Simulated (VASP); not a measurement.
# In16HCO23 (a cell with a defect) in VASP: further runs, part 2 of 2

VASP 6.6.1. Earlier steps stand in the parts before.

## (4) Single point, PBE

File INCAR:

```
PREC = Accurate ; ENCUT = 520
EDIFF = 1E-6 ; ISMEAR = -1
SIGMA = 0.01 ; LREAL = Auto
LASPH = True ; NELM = 120
ALGO = Normal ; ISIF = 2
LWAVE = False ; LCHARG = True
GGA = PE ; LELF = True
LVHAR = True ; NELECT = 350.0
NBANDS = 202 ; GGA_COMPAT = False
```

File KPOINTS:

```
Automatic mesh
0
Gamma
  1 1 1
  0.25 0.25 0.25
```

File POSCAR:

```
In16HCO23
1.0
   -5.1442825100      5.1442825100      5.1442825100
    5.1442825100     -5.1442825100      5.1442825100
    5.1442825100      5.1442825100     -5.1442825100
In C O H
16 1 23 1
Direct
    0.2920390872      0.5428636482      0.7677794613
    0.7252461343      0.4764772394      0.2470604327
    0.0144436698      0.5172984157      0.0126209427
    0.0027185881      0.0114934929      0.5041452355
    0.7627592955      0.2861627910      0.5391519532
    0.2483076466      0.7506942781      0.4771346800
    0.8107738801      0.0627546030      0.7707524187
    0.2281038505      0.9878209354      0.2553474572
    0.5345426959      0.7515254505      0.2656176632
    0.7616463410      0.7905773806      0.0365134706
    0.5012600884      0.0074185414     -0.0013933115
    0.5527636946      0.5185853316      0.5300414114
    0.2618737412      0.2293915217      0.9732525464
    0.4783231473      0.2614459398      0.7252049674
    0.9537569967      0.2474703546      0.2108343744
    0.0456745087      0.7627456915      0.7942356148
    0.3159006597      0.5409711894      0.4460076070
    0.7971464086      0.5507054662      0.5385328249
    0.5171549572      0.2410849527      0.9651524625
    0.7870413931      0.7439653233      0.2704677528
    0.1951776689      0.4233806499      0.4800754329
    0.2813176075      0.0270044441      0.0517810053
    0.4776607251      0.4837861008      0.2217796038
    0.9699638109      0.7409203454      0.9986030375
    0.7346285322      0.2266328419      0.2718533362
    0.9695588112      0.5158245772      0.2394192470
    0.2400425985      0.9861829601      0.5102843653
    0.0590831500      0.2873912716      0.0240122462
    0.0431833187      0.4964026732      0.7740690641
    0.7218996193      0.9874352762      0.9373244756
    0.2909211331      0.7606004768      0.2345147790
    0.9939699267      0.9630916903      0.7319015545
    0.7424091002      0.2776455190      0.7826533486
    0.2648239476      0.7811348590      0.7376801667
    0.2306729142      0.2770656517      0.7428300289
    0.5056394598      0.7790882444      0.0354409642
    0.0059957313      0.0490609667      0.2684974394
    0.7481318544      0.0225960493      0.4985578710
    0.5549607377      0.5406472456      0.7885222534
    0.4836647564      0.2391980734      0.4677281739
    0.2697211274      0.4763883015      0.2987512143
```

Command:

```sh
$ cat potpaw_PBE.64/In_d/POTCAR potpaw_PBE.64/C/POTCAR potpaw_PBE.64/O/POTCAR potpaw_PBE.64/H/POTCAR > POTCAR
$ mpirun -np 1 vasp_std > vasp.out
```

It took 13 min on 1 thread of AMD EPYC 7R13, shared host; peak memory 0.7 GiB.

The run converged. Its results:

| Property | Result |
| --- | --- |
| Free energy | -231.0193 eV |
| Largest force | 0.175 eV/Å |

Forces in eV/Å, atoms in the order of the input:
```
In   0.027  0.008  0.011
In   0.007  0.019 -0.023
In  -0.015  0.007 -0.010
In   0.022 -0.013 -0.010
In  -0.008  0.007 -0.001
In  -0.029  0.021 -0.006
In  -0.001 -0.024 -0.007
In   0.004  0.002  0.011
In  -0.005  0.027 -0.008
In  -0.001 -0.017 -0.016
In   0.005  0.017 -0.008
In   0.000 -0.071  0.000
In   0.009 -0.002  0.007
In   0.005 -0.010 -0.001
In   0.000 -0.003  0.023
In  -0.019  0.005 -0.009
C   -0.022  0.012  0.173
O    0.008  0.006  0.020
O   -0.013 -0.004 -0.004
O   -0.003  0.012 -0.003
O    0.021  0.012 -0.134
O   -0.001  0.001 -0.002
O    0.018  0.003 -0.018
O    0.016 -0.011  0.003
O    0.008 -0.003 -0.013
O   -0.003  0.010  0.018
O    0.004  0.004 -0.011
O    0.019  0.025 -0.006
O   -0.005 -0.003  0.008
O   -0.016  0.009 -0.013
O    0.034 -0.019 -0.017
O   -0.005  0.006  0.004
O    0.019  0.013  0.010
O   -0.018 -0.014  0.017
O   -0.021 -0.013 -0.014
O   -0.003 -0.023  0.009
O   -0.021  0.018  0.026
O   -0.017 -0.002  0.009
O    0.002  0.007  0.006
O    0.000 -0.019 -0.014
H    0.000 -0.003 -0.004
```

Levels at points of the mesh, in eV from the Fermi level:
```tsv
k point	band 171	band 172	band 173	band 174	band 175	band 176	band 177	band 178	band 179	band 180
(0.25, 0.25, 0.25)	-1.88	-1.84	-1.82	-1.42	-0.30	1.15	1.66	1.88	2.04	3.10
```

Caveat: the k points lie up to 0.86 Å⁻¹ apart; the cell carries a net charge on a neutralising background, which shifts energy and pressure; the cell is charged against a uniform background, so pressure and absolute levels hang on convention; spin-orbit coupling is left out, which moves the levels of the heavy elements.

## (5) Single point, PBE

File INCAR:

```
SYSTEM = In16HCO23
  PREC = Accurate
  ENCUT = 520
  EDIFF = 1E-6
  ISMEAR = -1
  SIGMA = 0.01
  LREAL = Auto
  LASPH = .TRUE.
  NELM = 120
  ALGO = Normal
  ISIF = 2
  LWAVE = .FALSE.
  LCHARG = .FALSE.
  GGA = PE
  NELECT = 352.0
  NBANDS = 202
  GGA_COMPAT = .FALSE.
```

KPOINTS is that of step 4.

File POSCAR:

```
In16HCO23
1.0
   -5.1442825144      5.1442825144      5.1442825144
    5.1442825144     -5.1442825144      5.1442825144
    5.1442825144      5.1442825144     -5.1442825144
In C O H
16 1 23 1
Direct
    0.2793588129      0.5290611190      0.7461812235
    0.7120983694      0.4622707336      0.2415352961
   -0.0019149999      0.4992997340     -0.0051197657
   -0.0024059510     -0.0016685347      0.4933973806
    0.7490319546      0.2837067917      0.5279574483
    0.2466625326      0.7152449139      0.4615253900
    0.7838306643      0.0366840961      0.7440940219
    0.2121139322      0.9633978383      0.2429108481
    0.5311317588      0.7489526610      0.2874465588
    0.7448920444      0.7790990218      0.0300574588
    0.4951933428     -0.0054856987     -0.0042049096
    0.4938065699      0.4932480717      0.4897023145
    0.2463598747      0.2116845642      0.9577748545
    0.4631128375      0.2456975713      0.7099766324
    0.9611440935      0.2457146386      0.2127894382
    0.0286285706      0.7468927023      0.7773834424
    0.5307754336      0.7710205790      0.5564698506
    0.7720775196      0.5389332051      0.5284004712
    0.5048762405      0.2280626445      0.9543729907
    0.7686578572      0.7249815864      0.2617234528
    0.2131764258      0.4394766209      0.4601520395
    0.2685129871      0.0063604808      0.0396669681
    0.4511275597      0.4558240847      0.2135365793
    0.9494473725      0.7246503994      0.9833955274
    0.7284184489      0.2264263478      0.2647144851
    0.9624536586      0.5071330828      0.2309017914
    0.2299850347      0.9618161990      0.4998522760
    0.0389130072      0.2682188685      0.0005724682
    0.0336139455      0.4888421338      0.7604058639
    0.7286216246      0.9944621257      0.9626119071
    0.2664671377      0.7348091789      0.2127882334
    0.9948965138      0.9553659781      0.7222244934
    0.7276909625      0.2683176061      0.7666654751
    0.2571584228      0.7676390548      0.7261748992
    0.2244906364      0.2679545181      0.7305242489
    0.4893186921      0.7602467306      0.0348658780
    0.0041541867      0.0368330374      0.2642975768
    0.7665729309      0.0395733702      0.4815082823
    0.5394511162      0.5297054280      0.7712866713
    0.4603799621      0.2264235390      0.4497542288
    0.5437457887      0.7778798019      0.6865804030
```

Command:

```sh
$ cat potpaw_PBE.64/In_d/POTCAR potpaw_PBE.64/C/POTCAR potpaw_PBE.64/O/POTCAR potpaw_PBE.64/H/POTCAR > POTCAR
$ mpirun -np 1 vasp_std > vasp.out
```

It took 11 min on 1 thread of AMD EPYC 7R13, shared host; peak memory 0.7 GiB.

The run converged. Its results:

- Free energy: -218.5375 eV
- Largest force: 0.043 eV/Å

Forces on the atoms (eV/Å):
```
In   0.002  0.003  0.013
In   0.003 -0.009 -0.005
In  -0.004  0.005  0.005
In   0.003  0.000 -0.006
In  -0.004 -0.002  0.006
In  -0.023  0.021  0.012
In  -0.025 -0.003 -0.034
In  -0.002  0.005  0.002
In   0.023  0.031 -0.019
In   0.000 -0.003 -0.003
In  -0.006 -0.005  0.002
In   0.024 -0.011  0.012
In  -0.002  0.004 -0.001
In  -0.003 -0.008 -0.020
In  -0.003 -0.001 -0.011
In  -0.003 -0.002 -0.004
C   -0.006 -0.025  0.022
O    0.004 -0.003  0.005
O   -0.005  0.004  0.007
O   -0.013  0.002  0.010
O    0.001  0.003 -0.002
O    0.012  0.002  0.006
O   -0.002 -0.001 -0.012
O   -0.001 -0.001 -0.004
O    0.001  0.006  0.001
O    0.011  0.003  0.008
O    0.002  0.004 -0.010
O    0.013  0.003  0.003
O   -0.004  0.002 -0.007
O   -0.014 -0.012  0.012
O    0.000 -0.012  0.002
O   -0.001  0.001 -0.003
O    0.013  0.003 -0.005
O   -0.003 -0.014  0.007
O    0.008 -0.004  0.003
O    0.003 -0.005 -0.017
O    0.000  0.008  0.010
O    0.001 -0.004  0.011
O   -0.011  0.002  0.011
O   -0.003 -0.005  0.002
H    0.017  0.017 -0.013
```

Levels at points of the mesh, in eV from the Fermi level:
```csv
k point,band 172,band 173,band 174,band 175,band 176,band 177,band 178,band 179,band 180,band 181
"(0.25, 0.25, 0.25)",-1.23,-1.20,-1.15,-0.28,-0.25,2.43,2.57,2.64,2.82,3.92
```

Caveat: the k points lie up to 0.86 Å⁻¹ apart; the cell carries a net charge on a neutralising background, which shifts energy and pressure; the cell is charged against a uniform background, so pressure and absolute levels hang on convention; spin-orbit coupling is left out, which moves the levels of the heavy elements.
